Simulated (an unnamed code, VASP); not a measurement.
## P2W: VASP beside the unnamed code

One calculation is typed for both programs; each brings its own data sets and cutoff. How far apart do they land?

Calculated with the unnamed code; plane waves, with VASP 6.6.1 beside it; zone-centre phonons at PBEsol and zone-centre phonons at PBE.

### Step 1. Starting point

It takes space group Cmc2_1 (No. 36, orthorhombic). Conventional cell: a = 3.147 Å, b = 11.133 Å, c = 4.953 Å, α = 90.00°, β = 90.00°, γ = 90.00°. Nearest to W lie 7 P at 2.47 to 2.48 Å. P has 1 P at 2.16 Å and 3 W at 2.48 Å nearest. Nearest to P lie 1 P at 2.16 Å and 4 W at 2.47 to 2.48 Å. Farther neighbours are not listed.

### Step 2. The unnamed code: zone-centre phonons, PBEsol

The unnamed code runs on its default PAW (the set named soft_2) files.

Second derivatives magnify differences that forces hide, and they need a tight electronic threshold.

input.yaml reads:

```yaml
crystal:
  lattice:
    - [1.5733448592, -5.566666598, 0.0]
    - [1.5733448592, 5.566666598, 0.0]
    - [0.0, 0.0, 4.9531383252]
  atoms:
    - { symbol: W, position: [0.0931020088, 0.9068979912, 0.5004054523] }
    - { symbol: W, position: [0.9068979912, 0.0931020088, 0.0004054523] }
    - { symbol: P, position: [0.2969586998, 0.7030413002, 0.2995140479] }
    - { symbol: P, position: [0.7030413002, 0.2969586998, 0.7995140479] }
    - { symbol: P, position: [0.4297939683, 0.5702060317, 0.6170804999] }
    - { symbol: P, position: [0.5702060317, 0.4297939683, 0.1170804999] }
hamiltonian:
  xc: pbesol
  pseudopotentials: { kind: paw }
kpoints:
  mp_grid: { grid: [12, 12, 8] }
scf:
  occupations: { method: methfessel_paxton, width: 0.15 }
phonons:
  method: dfpt
  qpoints: [[0, 0, 0]]
```

Launch:

```bash
dft run input.yaml --threads 4 --pin off --max-ram 9216MiB --backend cpu --events-out ev --progress --plain --runs-dir out
```

Numbers of over 12 decimals in the logs are rounded to 6 here.

The log of the run:

```text
zone centre: on kpoints.mp_grid the ground state, and the responses unless they are solved on pairs of k-points, stand on 320 of the mesh's 1152 k-points, reduced under 2 symmetry operations, with k and −k counted as one. Each operation leaves every solved displacement unchanged or reverses it
Engine: dft, aarch64-unknown-linux-gnu
Pseudopotentials: kind: paw
Pseudopotential: W, paw, valence charge 14, recommended cutoff 420 eV (normal), W.paw
Pseudopotential: P, paw, valence charge 5, recommended cutoff 420 eV (normal), P.paw
Functional definition: PBEsol
  exchange = pbesol_x
  correlation = pbesol_c
Crystal: 6 atoms, lattice volume = 86.762 Å³
Basis set: ecut = 420 eV, 1723 PW (Γ), exchange–correlation on 80×80×72 points (8 copies of the dense FFT grid, shifted against one another)
Bands: 30, of which v1, the nominal top of the filled ones, is band 24 counted from 1 (23 counted from 0)
Symmetry: 4 space group operations
k-points: 320 of 1152 (irreducible under 2 space group operations, time reversal used)
Non-local potential: W, projectors of the file, l = 0: 3, l = 1: 2, l = 2: 2, l = 3: 1
Non-local potential: P, projectors of the file, l = 0: 2, l = 1: 2, l = 2: 2
PAW form: soft (Blöchl's): semilocal exchange-correlation on the pseudo side does not see the compensation charge
PAW frozen core: W, regenerated for the run's functional, and the local potential with it (the file was generated under x = pbe(κ = 0.804, μ = 0.219515), c = pbe(β = 0.066725))
PAW frozen core: P, regenerated for the run's functional, and the local potential with it (the file was generated under x = pbe(κ = 0.804, μ = 0.219515), c = pbe(β = 0.066725))
PAW one-centre angular grid: W, 590 points (default); XC on 64 Gauss nodes
PAW one-centre angular grid: P, 110 points (default); XC on 64 Gauss nodes
Initial density: superposition of atomic densities (neutral atoms: chi_scale 0, normalization atom), corrected by the library's trained network
Initial wavefunctions: pseudopotential atomic-orbital guess
Functional: x = pbesol(κ = 0.804, μ = 0.123457), c = pbesol(β = 0.046)
SCF iter   1: F=—  HF=-23476.235268 eV  |F-HF|=—  |Δ(HF+E_count)|=         —  Δρ=8.59e-3  dr2=7.89e-2  ethr=1.77e-3  ⟨swp⟩=5.7  Hψ=45342  notcnv=0
preconditioner: auto → Kerker (q_TF=auto, 2.472 Å⁻¹)  [metal: Δε(μ)=0.002 eV  Ē_g=8.047 eV  σ=0.150 eV  W_gap=0.01  n_scr=22 (ndim 8)  ℏωp=22.6 eV  f_vac=0.000  D(μ)=1.20/eV (n_scr^D=4)]
SCF iter   2: F=—  HF=-23476.222234 eV  |F-HF|=—  |Δ(HF+E_count)|=   1.30e-2  S|Δr|=    0.00e0  Δρ=3.85e-3  dr2=9.57e-3  ethr=1.64e-4  ⟨swp⟩=1.6  Hψ=12635  notcnv=0  defer=1
SCF iter   3: F=—  HF=-23476.221001 eV  |F-HF|=—  |Δ(HF+E_count)|=   1.23e-3  S|Δr|=    0.00e0  Δρ=1.35e-3  dr2=1.25e-3  ethr=1.99e-5  ⟨swp⟩=2.8  Hψ=14357  notcnv=0  defer=1
SCF iter   4: F=—  HF=-23476.220767 eV  |F-HF|=—  |Δ(HF+E_count)|=   2.34e-4  S|Δr|=    0.00e0  Δρ=1.64e-4  dr2=2.62e-5  ethr=2.60e-6  ⟨swp⟩=2.1  Hψ=13300  notcnv=0  defer=1
SCF iter   5: F=—  HF=-23476.220764 eV  |F-HF|=—  |Δ(HF+E_count)|=   3.57e-6  S|Δr|=    0.00e0  Δρ=3.50e-5  dr2=1.33e-6  ethr=5.46e-8  ⟨swp⟩=2.0  Hψ=14222  notcnv=0  defer=1
SCF iter   6: F=—  HF=-23476.220764 eV  |F-HF|=—  |Δ(HF+E_count)|=   2.77e-7  S|Δr|=    0.00e0  Δρ=6.98e-6  dr2=5.38e-8  ethr=2.77e-9  ⟨swp⟩=2.2  Hψ=13903  notcnv=0  defer=1
SCF iter   7: F=—  HF=-23476.220764 eV  |F-HF|=—  |Δ(HF+E_count)|=   3.25e-9  S|Δr|=    0.00e0  Δρ=1.67e-6  dr2=2.48e-9  ethr=1.12e-10  ⟨swp⟩=2.3  Hψ=13926  notcnv=0  defer=1
SCF iter   8: F=—  HF=-23476.220764 eV  |F-HF|=—  |Δ(HF+E_count)|=  9.09e-11  S|Δr|=    0.00e0  Δρ=2.89e-7  dr2=7.57e-11  ethr=5.16e-12  ⟨swp⟩=2.4  Hψ=14299  notcnv=0  defer=1
SCF iter   9: F=-23476.220764 eV  HF=-23476.220764 eV  |F-HF|=1.09e-11  |Δ(HF+E_count)|=  7.28e-12  S|Δr|=    0.00e0  Δρ=5.42e-8  dr2=2.23e-12  ethr=1.00e-12  ⟨swp⟩=10.7  Hψ=53046  notcnv=0
SCF 1 converged in 9 iterations: F = -23476.220764 eV  dr2 = 2.23e-12
  greatest PAW one-centre occupation: 1.000 electrons in one spin orbital (limit 2), on the W atom at site 1 (counted from 0), in its partial waves of l = 0
DFPT response loops at Γ: preconditioner auto → Kerker (q_TF=auto, 2.472 Å⁻¹) (partly filled bands, converged f_vac=0.000); β = 1.00, the filter's whole step (`scf.mixing.beta` (0.50) is not read by the response loops under this deck's `scf.mixing.preconditioner`; to damp them name `kerker` or `kerker_dos`, under which they read `scf.mixing.beta`, and type it under 1.00, their step now; both keys bind the ground state too); Broyden in place of MSR1
SCF converged after 9 iterations
Stability not checked: this state was not tested for a lower state beside it, because cold or Methfessel-Paxton smearing, or corrected tetrahedra, fill the levels in a way that the test cannot read (fill_not_monotonic; see scf.lower_state_search)
Free energy (F): -23476.220764 eV
Harris-Foulkes:  -23476.220764 eV  (|F-HF|=1.09e-11)
Internal energy: -23476.220005 eV  (E = F + TS)
E sigma→0 (E₀):  -23476.220574 eV
Entropy (-TS):   -0.000759 eV (-0.126 meV/atom)
Fermi energy:    15.621369 eV
--- Per-component energies (eV) ---
  E_band       = -191.087729
  E_kinetic    = 1199.920328
  E_local      = -2093.995307  (includes V_loc(G=0)·N_el)
  E_nonlocal   = 141.184378
  E_hartree    = 789.336003
  E_xc         = -782.410204
  E_vxc        = -730.540093  (∫ρ·V_xc dr)
  E_paw        = -19089.514416  (= ΣΔE_a)
  E_vpaw       = -286.328966  (= ΣTr[D̂ρ^β])
  E_aug_tail   = -0.000106  (compensation charges beyond the density's cutoff)
  E_ewald      = -3641.368650
  E_core_change = 0.627969  (= ΣΔE_core)
  E_smearing   = -0.000759  (= −TS)
  E_closure    = 0.000000  (closes the sum)
  Σ components = -23476.220764   (vs F -23476.220764, Δ=0.00e0)
--- Band table (eV; the first three rows and the last of 320) ---
  k-point 0: bands = [... 20 lower, 13.4671, 14.0536, 14.3427, 14.7243, 15.9064, 16.9571, 16.9707, 17.6214, ... 2 higher]
  k-point 1: bands = [... 20 lower, 13.8324, 14.0823, 14.3151, 14.9255, 15.9899, 16.9667, 17.0416, 17.7916, ... 2 higher]
  k-point 2: bands = [... 20 lower, 14.1737, 14.3077, 14.4168, 15.2994, 16.1960, 16.9183, 17.2245, 18.1589, ... 2 higher]
  k-point 319: bands = [... 20 lower, 13.8181, 13.8181, 14.4604, 14.4604, 16.6255, 16.6255, 18.4233, 18.4233, ... 2 higher]
--- Phonons (Γ-DFPT): 9 representative perturbations + reference, on 320 of 1152 k-points (Σ response iterations 27) ---
  k mesh reduced under 2 symmetry operations, with k and −k counted as one. Each operation leaves every solved displacement unchanged or reverses it
  ASR residual: 2.222e-5 → 0.000e0 eV/Å²; symmetrization residual: 7.494e-6 eV/Å²
  ASR residual per site (eV/Å²): 2.22e-5 2.22e-5 1.59e-5 1.59e-5 1.12e-5 1.12e-5
  Γ frequencies (cm⁻¹): 0.00 0.00 0.00 164.06 171.50 174.11 256.08 256.62 283.23 288.22 290.26 325.30 355.00 362.85 393.14 444.41 511.61 539.81
  non-analytic LO–TO correction: not included (Born effective charges unavailable; polar crystals: no LO–TO splitting at Γ)
--- Phonons (arbitrary-q DFPT): 1 explicit q-point ---
  q = [0, 0, 0] (of the zone-centre solve; hermiticity 7.02e-7, symmetrization 1.76e-14): -0.00 -0.00 -0.00 164.06 171.50 174.11 256.08 256.62 283.23 288.22 290.26 325.30 355.00 362.85 393.14 444.41 511.61 539.81
  sum rule: each row above includes the acoustic sum rule's correction from the zone centre's row sums; it moved no ω² by more than (0.48 cm⁻¹)²
```

Elapsed: 4.2 min, on 4 threads of Arm Neoverse V1, shared host; peak memory 2.8 GiB; 16 min of CPU time.

The column dr2 measures how far the density is from self-consistency, as an energy; F and HF (Harris–Foulkes) agree once it is small.

### Step 3. VASP: zone-centre phonons, PBEsol

The same cell, functional, mesh and smearing now go to VASP, with its own data sets and cutoff.

Lines of VASP's logs that name or quote its potential files are left out.

INCAR reads:

```
SYSTEM = P2W
PREC = Accurate
ENCUT = 450
EDIFF = 1E-08
NELM = 100
ISMEAR = 1
SIGMA = 0.15
LREAL = .FALSE.
ALGO = Normal
GGA = PS
NBANDS = 22
LORBIT = 11
LWAVE = .FALSE.
LCHARG = .FALSE.
KPAR = 4
IBRION = 8
ISIF = 2
```

POSCAR reads:

```
P2W
1.0
    1.5733448592     -5.5666665980      0.0000000000
    1.5733448592      5.5666665980      0.0000000000
    0.0000000000      0.0000000000      4.9531383252
W P
2 4
Direct
    0.0931020088      0.9068979912      0.5004054523
    0.9068979912      0.0931020088      0.0004054523
    0.2969586998      0.7030413002      0.2995140479
    0.7030413002      0.2969586998      0.7995140479
    0.4297939683      0.5702060317      0.6170804999
    0.5702060317      0.4297939683      0.1170804999
```

KPOINTS reads:

```
Automatic mesh
0
Gamma
12 12 8
0 0 0
```

The projector-augmented-wave data sets are W and P (PBE family, release 64).

Launch:

```bash
mpirun -np 4 vasp_std
```

The log of the run:

```text
[banner, memory and clock lines left out]
running    4 mpi-ranks, on    1 nodes
 distrk:  each k-point on    1 cores,    4 groups
 distr:  one band on    1 cores,    1 groups

 POSCAR found type information on POSCAR W P
 POSCAR found :  2 types and       6 ions
|                                                                             |
|               ----> ADVICE to this user running VASP <----                  |
|                                                                             |
|     You enforced a specific xc type in the INCAR file but a different       |
|     [... a line on the potential file left out ...]
|     I HOPE YOU KNOW WHAT YOU ARE DOING!                                     |
|                                                                             |

 LDA part: xc-table for (Slater+PW92), standard interpolation
 POSCAR, INCAR and KPOINTS ok, starting setup
 FFT: planning ... GRIDC
 FFT: planning ... GRID_SOFT
 FFT: planning ... GRID
 WAVECAR not read
 entering main loop
       N       E                     dE             d eps       ncg     rms          rms(c)
DAV:   1     0.101732132976E+03    0.10173E+03   -0.12849E+04  9460   0.115E+03
DAV:   2    -0.459675497714E+02   -0.14770E+03   -0.13869E+03 12086   0.250E+02
DAV:   3    -0.553377537165E+02   -0.93702E+01   -0.90235E+01 13062   0.553E+01
DAV:   4    -0.555431596418E+02   -0.20541E+00   -0.20412E+00 12822   0.873E+00
DAV:   5    -0.555480743986E+02   -0.49148E-02   -0.49104E-02 12912   0.124E+00    0.380E+01
DAV:   6    -0.539898706487E+02    0.15582E+01   -0.67681E+00 14518   0.129E+01    0.160E+01
DAV:   7    -0.537467605095E+02    0.24311E+00   -0.12292E+00 12816   0.664E+00    0.913E+00
DAV:   8    -0.536721905630E+02    0.74570E-01   -0.22123E-01 13338   0.303E+00    0.666E-01
DAV:   9    -0.536715059273E+02    0.68464E-03   -0.16831E-02 12394   0.749E-01    0.484E-01
DAV:  10    -0.536713079096E+02    0.19802E-03   -0.15834E-03 12058   0.235E-01    0.232E-01
DAV:  11    -0.536712626627E+02    0.45247E-04   -0.35164E-04 12824   0.107E-01    0.683E-02
DAV:  12    -0.536712669804E+02   -0.43177E-05   -0.62823E-05 12094   0.529E-02    0.185E-02
DAV:  13    -0.536712650755E+02    0.19049E-05   -0.47861E-06 12184   0.128E-02    0.857E-03
DAV:  14    -0.536712645344E+02    0.54109E-06   -0.16223E-06 12758   0.746E-03    0.241E-03
DAV:  15    -0.536712644211E+02    0.11338E-06   -0.11577E-07 11974   0.235E-03    0.736E-04
DAV:  16    -0.536712643905E+02    0.30539E-07   -0.14985E-08  8312   0.726E-04    0.395E-04
DAV:  17    -0.536712643998E+02   -0.92477E-08   -0.37102E-09  7814   0.438E-04
   1 F= -.53671264E+02 E0= -.53671020E+02  d E =-.734247E-03
 Linear response reoptimize wavefunctions to high precision
DAV:   1    -0.536712643944E+02    0.53983E-08   -0.17234E-09  8100   0.261E-04
DAV:   2    -0.536712643944E+02   -0.33197E-10   -0.59374E-10  7400   0.185E-04
 Linear response DOF=           9
 Linear response progress:
  Degree of freedom:   1/  9
       N       E                     dE             d eps       ncg     rms          rms(c)
RMM:   1    -0.117309039659E+00   -0.11731E+00   -0.10946E-01 45126   0.163E+00
RMM:   2    -0.113972201732E+00    0.33368E-02   -0.41060E-03 40907   0.313E-01    0.160E-01
RMM:   3    -0.113784219565E+00    0.18798E-03   -0.50608E-04 44307   0.891E-02    0.914E-02
RMM:   4    -0.113933243549E+00   -0.14902E-03   -0.25210E-04 42804   0.796E-02    0.123E-02
RMM:   5    -0.113950324928E+00   -0.17081E-04   -0.17960E-05 46440   0.164E-02    0.391E-03
RMM:   6    -0.113956391537E+00   -0.60666E-05   -0.63764E-07 45309   0.320E-03    0.162E-03
RMM:   7    -0.113958832629E+00   -0.24411E-05   -0.13309E-07 46441   0.145E-03    0.232E-04
RMM:   8    -0.113959191387E+00   -0.35876E-06    0.56548E-09 47459   0.355E-04    0.901E-05
RMM:   9    -0.113959130981E+00    0.60406E-07    0.47174E-09 48215   0.113E-04    0.513E-05
RMM:  10    -0.113958917385E+00    0.21360E-06    0.62245E-08 48859   0.615E-05    0.878E-06
RMM:  11    -0.113958921682E+00   -0.42969E-08   -0.47115E-09 50119   0.381E-05    0.346E-06
 first order change of Fermi-energy  -0.51091E-04
 force on displaced ion       1 direction 1 : -17.904   0.002  -0.000
 Linear response progress:
  Degree of freedom:   2/  9
       N       E                     dE             d eps       ncg     rms          rms(c)
RMM:   1    -0.143138736998E+00   -0.14314E+00   -0.13937E-01 26184   0.171E+00
RMM:   2    -0.134123587773E+00    0.90151E-02   -0.63393E-03 22726   0.411E-01    0.198E-01
RMM:   3    -0.133509994731E+00    0.61359E-03   -0.17978E-03 24405   0.162E-01    0.112E-01
RMM:   4    -0.133556631238E+00   -0.46637E-04   -0.32734E-04 24305   0.811E-02    0.535E-02
RMM:   5    -0.133644026895E+00   -0.87396E-04   -0.79461E-05 24159   0.394E-02    0.244E-02
[...]
RMM:   2    -0.130532650905E+00    0.81466E-02   -0.56392E-03 22551   0.398E-01    0.190E-01
RMM:   3    -0.130010340484E+00    0.52231E-03   -0.13530E-03 24448   0.145E-01    0.107E-01
RMM:   4    -0.130046329885E+00   -0.35989E-04   -0.29930E-04 24331   0.787E-02    0.421E-02
RMM:   5    -0.130122354602E+00   -0.76025E-04   -0.56540E-05 24497   0.321E-02    0.206E-02
RMM:   6    -0.130179859134E+00   -0.57505E-04   -0.14580E-05 24351   0.160E-02    0.562E-03
[...]
RMM:   6    -0.583553293074E-01    0.71519E-05   -0.12601E-05 25546   0.999E-03    0.739E-03
RMM:   7    -0.583455932614E-01    0.97360E-05   -0.48956E-07 25440   0.386E-03    0.249E-03
RMM:   8    -0.583453933202E-01    0.19994E-06    0.64307E-07 26304   0.129E-03    0.623E-04
RMM:   9    -0.583458020665E-01   -0.40875E-06    0.49217E-08 26095   0.378E-04    0.186E-04
RMM:  10    -0.583462728233E-01   -0.47076E-06    0.78239E-08 26210   0.159E-04    0.397E-05
RMM:  11    -0.583462183903E-01    0.54433E-07   -0.50134E-09 26804   0.689E-05    0.166E-05
RMM:  12    -0.583462421756E-01   -0.23785E-07   -0.53166E-08 27465   0.367E-05    0.411E-06
RMM:  13    -0.583462385569E-01    0.36187E-08   -0.68494E-09 27705   0.268E-05    0.146E-06
 first order change of Fermi-energy  -0.17463E-01
 force on displaced ion       3 direction 2 :   0.000 -18.178   0.025
 Linear response progress:
  Degree of freedom:   6/  9
       N       E                     dE             d eps       ncg     rms          rms(c)
RMM:   1    -0.639665247352E-01   -0.63967E-01   -0.82610E-03 36625   0.141E+00
RMM:   2    -0.548992335214E-01    0.90673E-02   -0.49557E-03 23186   0.391E-01    0.217E-01
RMM:   3    -0.548851454771E-01    0.14088E-04   -0.61418E-04 24234   0.116E-01    0.164E-01
RMM:   4    -0.549231082683E-01   -0.37963E-04   -0.15566E-04 24189   0.482E-02    0.817E-02
RMM:   5    -0.550077908334E-01   -0.84683E-04   -0.76585E-05 23938   0.331E-02    0.143E-02
RMM:   6    -0.549912920979E-01    0.16499E-04    0.93437E-06 25319   0.882E-03    0.637E-03
RMM:   7    -0.549803164235E-01    0.10976E-04    0.98943E-07 25548   0.429E-03    0.175E-03
RMM:   8    -0.549825524020E-01   -0.22360E-05   -0.24372E-06 26034   0.119E-03    0.559E-04
RMM:   9    -0.549822323370E-01    0.32007E-06    0.27420E-07 25953   0.408E-04    0.171E-04
RMM:  10    -0.549827270658E-01   -0.49473E-06   -0.23490E-07 26201   0.185E-04    0.473E-05
RMM:  11    -0.549826636717E-01    0.63394E-07   -0.46110E-09 27025   0.693E-05    0.158E-05
RMM:  12    -0.549826629526E-01    0.71913E-09   -0.26886E-08 27462   0.374E-05    0.498E-06
 first order change of Fermi-energy   0.59566E-01
 force on displaced ion       3 direction 3 :   0.000   0.024 -16.853
 Linear response progress:
  Degree of freedom:   7/  9
       N       E                     dE             d eps       ncg     rms          rms(c)
RMM:   1    -0.467585895872E-01   -0.46759E-01   -0.40175E-03 62888   0.126E+00
RMM:   2    -0.426290197070E-01    0.41296E-02   -0.29395E-03 41766   0.307E-01    0.132E-01
RMM:   3    -0.428157339499E-01   -0.18671E-03   -0.27098E-04 44197   0.700E-02    0.777E-02
RMM:   4    -0.430757795771E-01   -0.26005E-03   -0.13285E-04 42931   0.494E-02    0.133E-02
RMM:   5    -0.430135398947E-01    0.62240E-04   -0.11476E-05 45918   0.148E-02    0.369E-03
RMM:   6    -0.430198566415E-01   -0.63167E-05   -0.83279E-07 46469   0.279E-03    0.195E-03
RMM:   7    -0.430272200449E-01   -0.73634E-05   -0.19503E-07 45844   0.118E-03    0.551E-04
RMM:   8    -0.430280877938E-01   -0.86775E-06    0.24126E-08 47762   0.351E-04    0.227E-04
RMM:   9    -0.430280178877E-01    0.69906E-07    0.13698E-08 48656   0.892E-05    0.178E-04
RMM:  10    -0.430277400165E-01    0.27787E-06   -0.12518E-08 47075   0.873E-05    0.136E-05
RMM:  11    -0.430277854381E-01   -0.45422E-07   -0.53219E-08 50496   0.404E-05    0.596E-06
RMM:  12    -0.430277569596E-01    0.28478E-07    0.22535E-08 50563   0.281E-05    0.156E-06
RMM:  13    -0.430277601695E-01   -0.32098E-08   -0.29496E-08 50579   0.247E-05    0.459E-07
 first order change of Fermi-energy  -0.12149E-04
 force on displaced ion       5 direction 1 :  -9.967   0.001  -0.001
 Linear response progress:
  Degree of freedom:   8/  9
       N       E                     dE             d eps       ncg     rms          rms(c)
RMM:   1    -0.661839166038E-01   -0.66184E-01    0.83932E-03 37095   0.146E+00
RMM:   2    -0.572493884529E-01    0.89345E-02   -0.47128E-03 23168   0.405E-01    0.245E-01
RMM:   3    -0.572381765039E-01    0.11212E-04   -0.59078E-04 24273   0.112E-01    0.178E-01
RMM:   4    -0.572984226983E-01   -0.60246E-04   -0.19131E-04 24283   0.482E-02    0.712E-02
RMM:   5    -0.573404771408E-01   -0.42054E-04   -0.69421E-06 23640   0.336E-02    0.188E-02
RMM:   6    -0.573398626912E-01    0.61445E-06   -0.34933E-06 24744   0.100E-02    0.636E-03
RMM:   7    -0.573332959006E-01    0.65668E-05   -0.35747E-06 25843   0.402E-03    0.191E-03
RMM:   8    -0.573335853910E-01   -0.28949E-06   -0.19376E-06 25961   0.120E-03    0.547E-04
RMM:   9    -0.573335842645E-01    0.11265E-08   -0.19181E-07 26109   0.406E-04    0.193E-04
RMM:  10    -0.573339148178E-01   -0.33055E-06    0.71937E-08 26130   0.190E-04    0.417E-05
RMM:  11    -0.573338968148E-01    0.18003E-07    0.56896E-08 27059   0.681E-05    0.150E-05
RMM:  12    -0.573338901650E-01    0.66498E-08   -0.31345E-08 27421   0.355E-05    0.377E-06
 first order change of Fermi-energy   0.37062E+00
 force on displaced ion       5 direction 2 :   0.000 -18.861   3.334
 Linear response progress:
  Degree of freedom:   9/  9
       N       E                     dE             d eps       ncg     rms          rms(c)
RMM:   1    -0.651830087325E-01   -0.65183E-01    0.81264E-03 37307   0.148E+00
RMM:   2    -0.557959598442E-01    0.93870E-02   -0.50977E-03 23109   0.414E-01    0.258E-01
RMM:   3    -0.558009374970E-01   -0.49777E-05   -0.11084E-03 23801   0.145E-01    0.204E-01
RMM:   4    -0.558179320199E-01   -0.16995E-04   -0.15149E-04 23822   0.570E-02    0.110E-01
RMM:   5    -0.559233990400E-01   -0.10547E-03   -0.33720E-05 23927   0.346E-02    0.188E-02
RMM:   6    -0.559186425102E-01    0.47565E-05   -0.87892E-06 25220   0.103E-02    0.643E-03
RMM:   7    -0.559097755375E-01    0.88670E-05   -0.39995E-06 25755   0.421E-03    0.202E-03
RMM:   8    -0.559101152736E-01   -0.33974E-06   -0.25475E-07 25971   0.142E-03    0.573E-04
RMM:   9    -0.559098185513E-01    0.29672E-06   -0.28214E-07 25788   0.477E-04    0.212E-04
RMM:  10    -0.559103028194E-01   -0.48427E-06    0.20626E-07 26099   0.222E-04    0.508E-05
RMM:  11    -0.559102791775E-01    0.23642E-07    0.31849E-08 27194   0.729E-05    0.179E-05
RMM:  12    -0.559102925530E-01   -0.13376E-07   -0.10936E-07 27324   0.350E-05    0.491E-06
RMM:  13    -0.559102938463E-01   -0.12933E-08   -0.30087E-08 28414   0.256E-05    0.148E-06
 first order change of Fermi-energy   0.20920E+00
 force on displaced ion       5 direction 3 :   0.000   3.333 -18.731
 Linear response finished
```

[end of part 1 of 2]

[Lines on the potential files, build, host, timing and source positions are cut from VASP's logs without a mark.]

[Logs are printed without paths, hosts, clocks, repeated set-up lines and the standing remarks that a program may print on its own settings, such as how far it seeks lower states.]

[Hosts, paths, dates, database ids (printed as entryN), source tags and the programs' standing remarks are cut or masked in the printed files.]
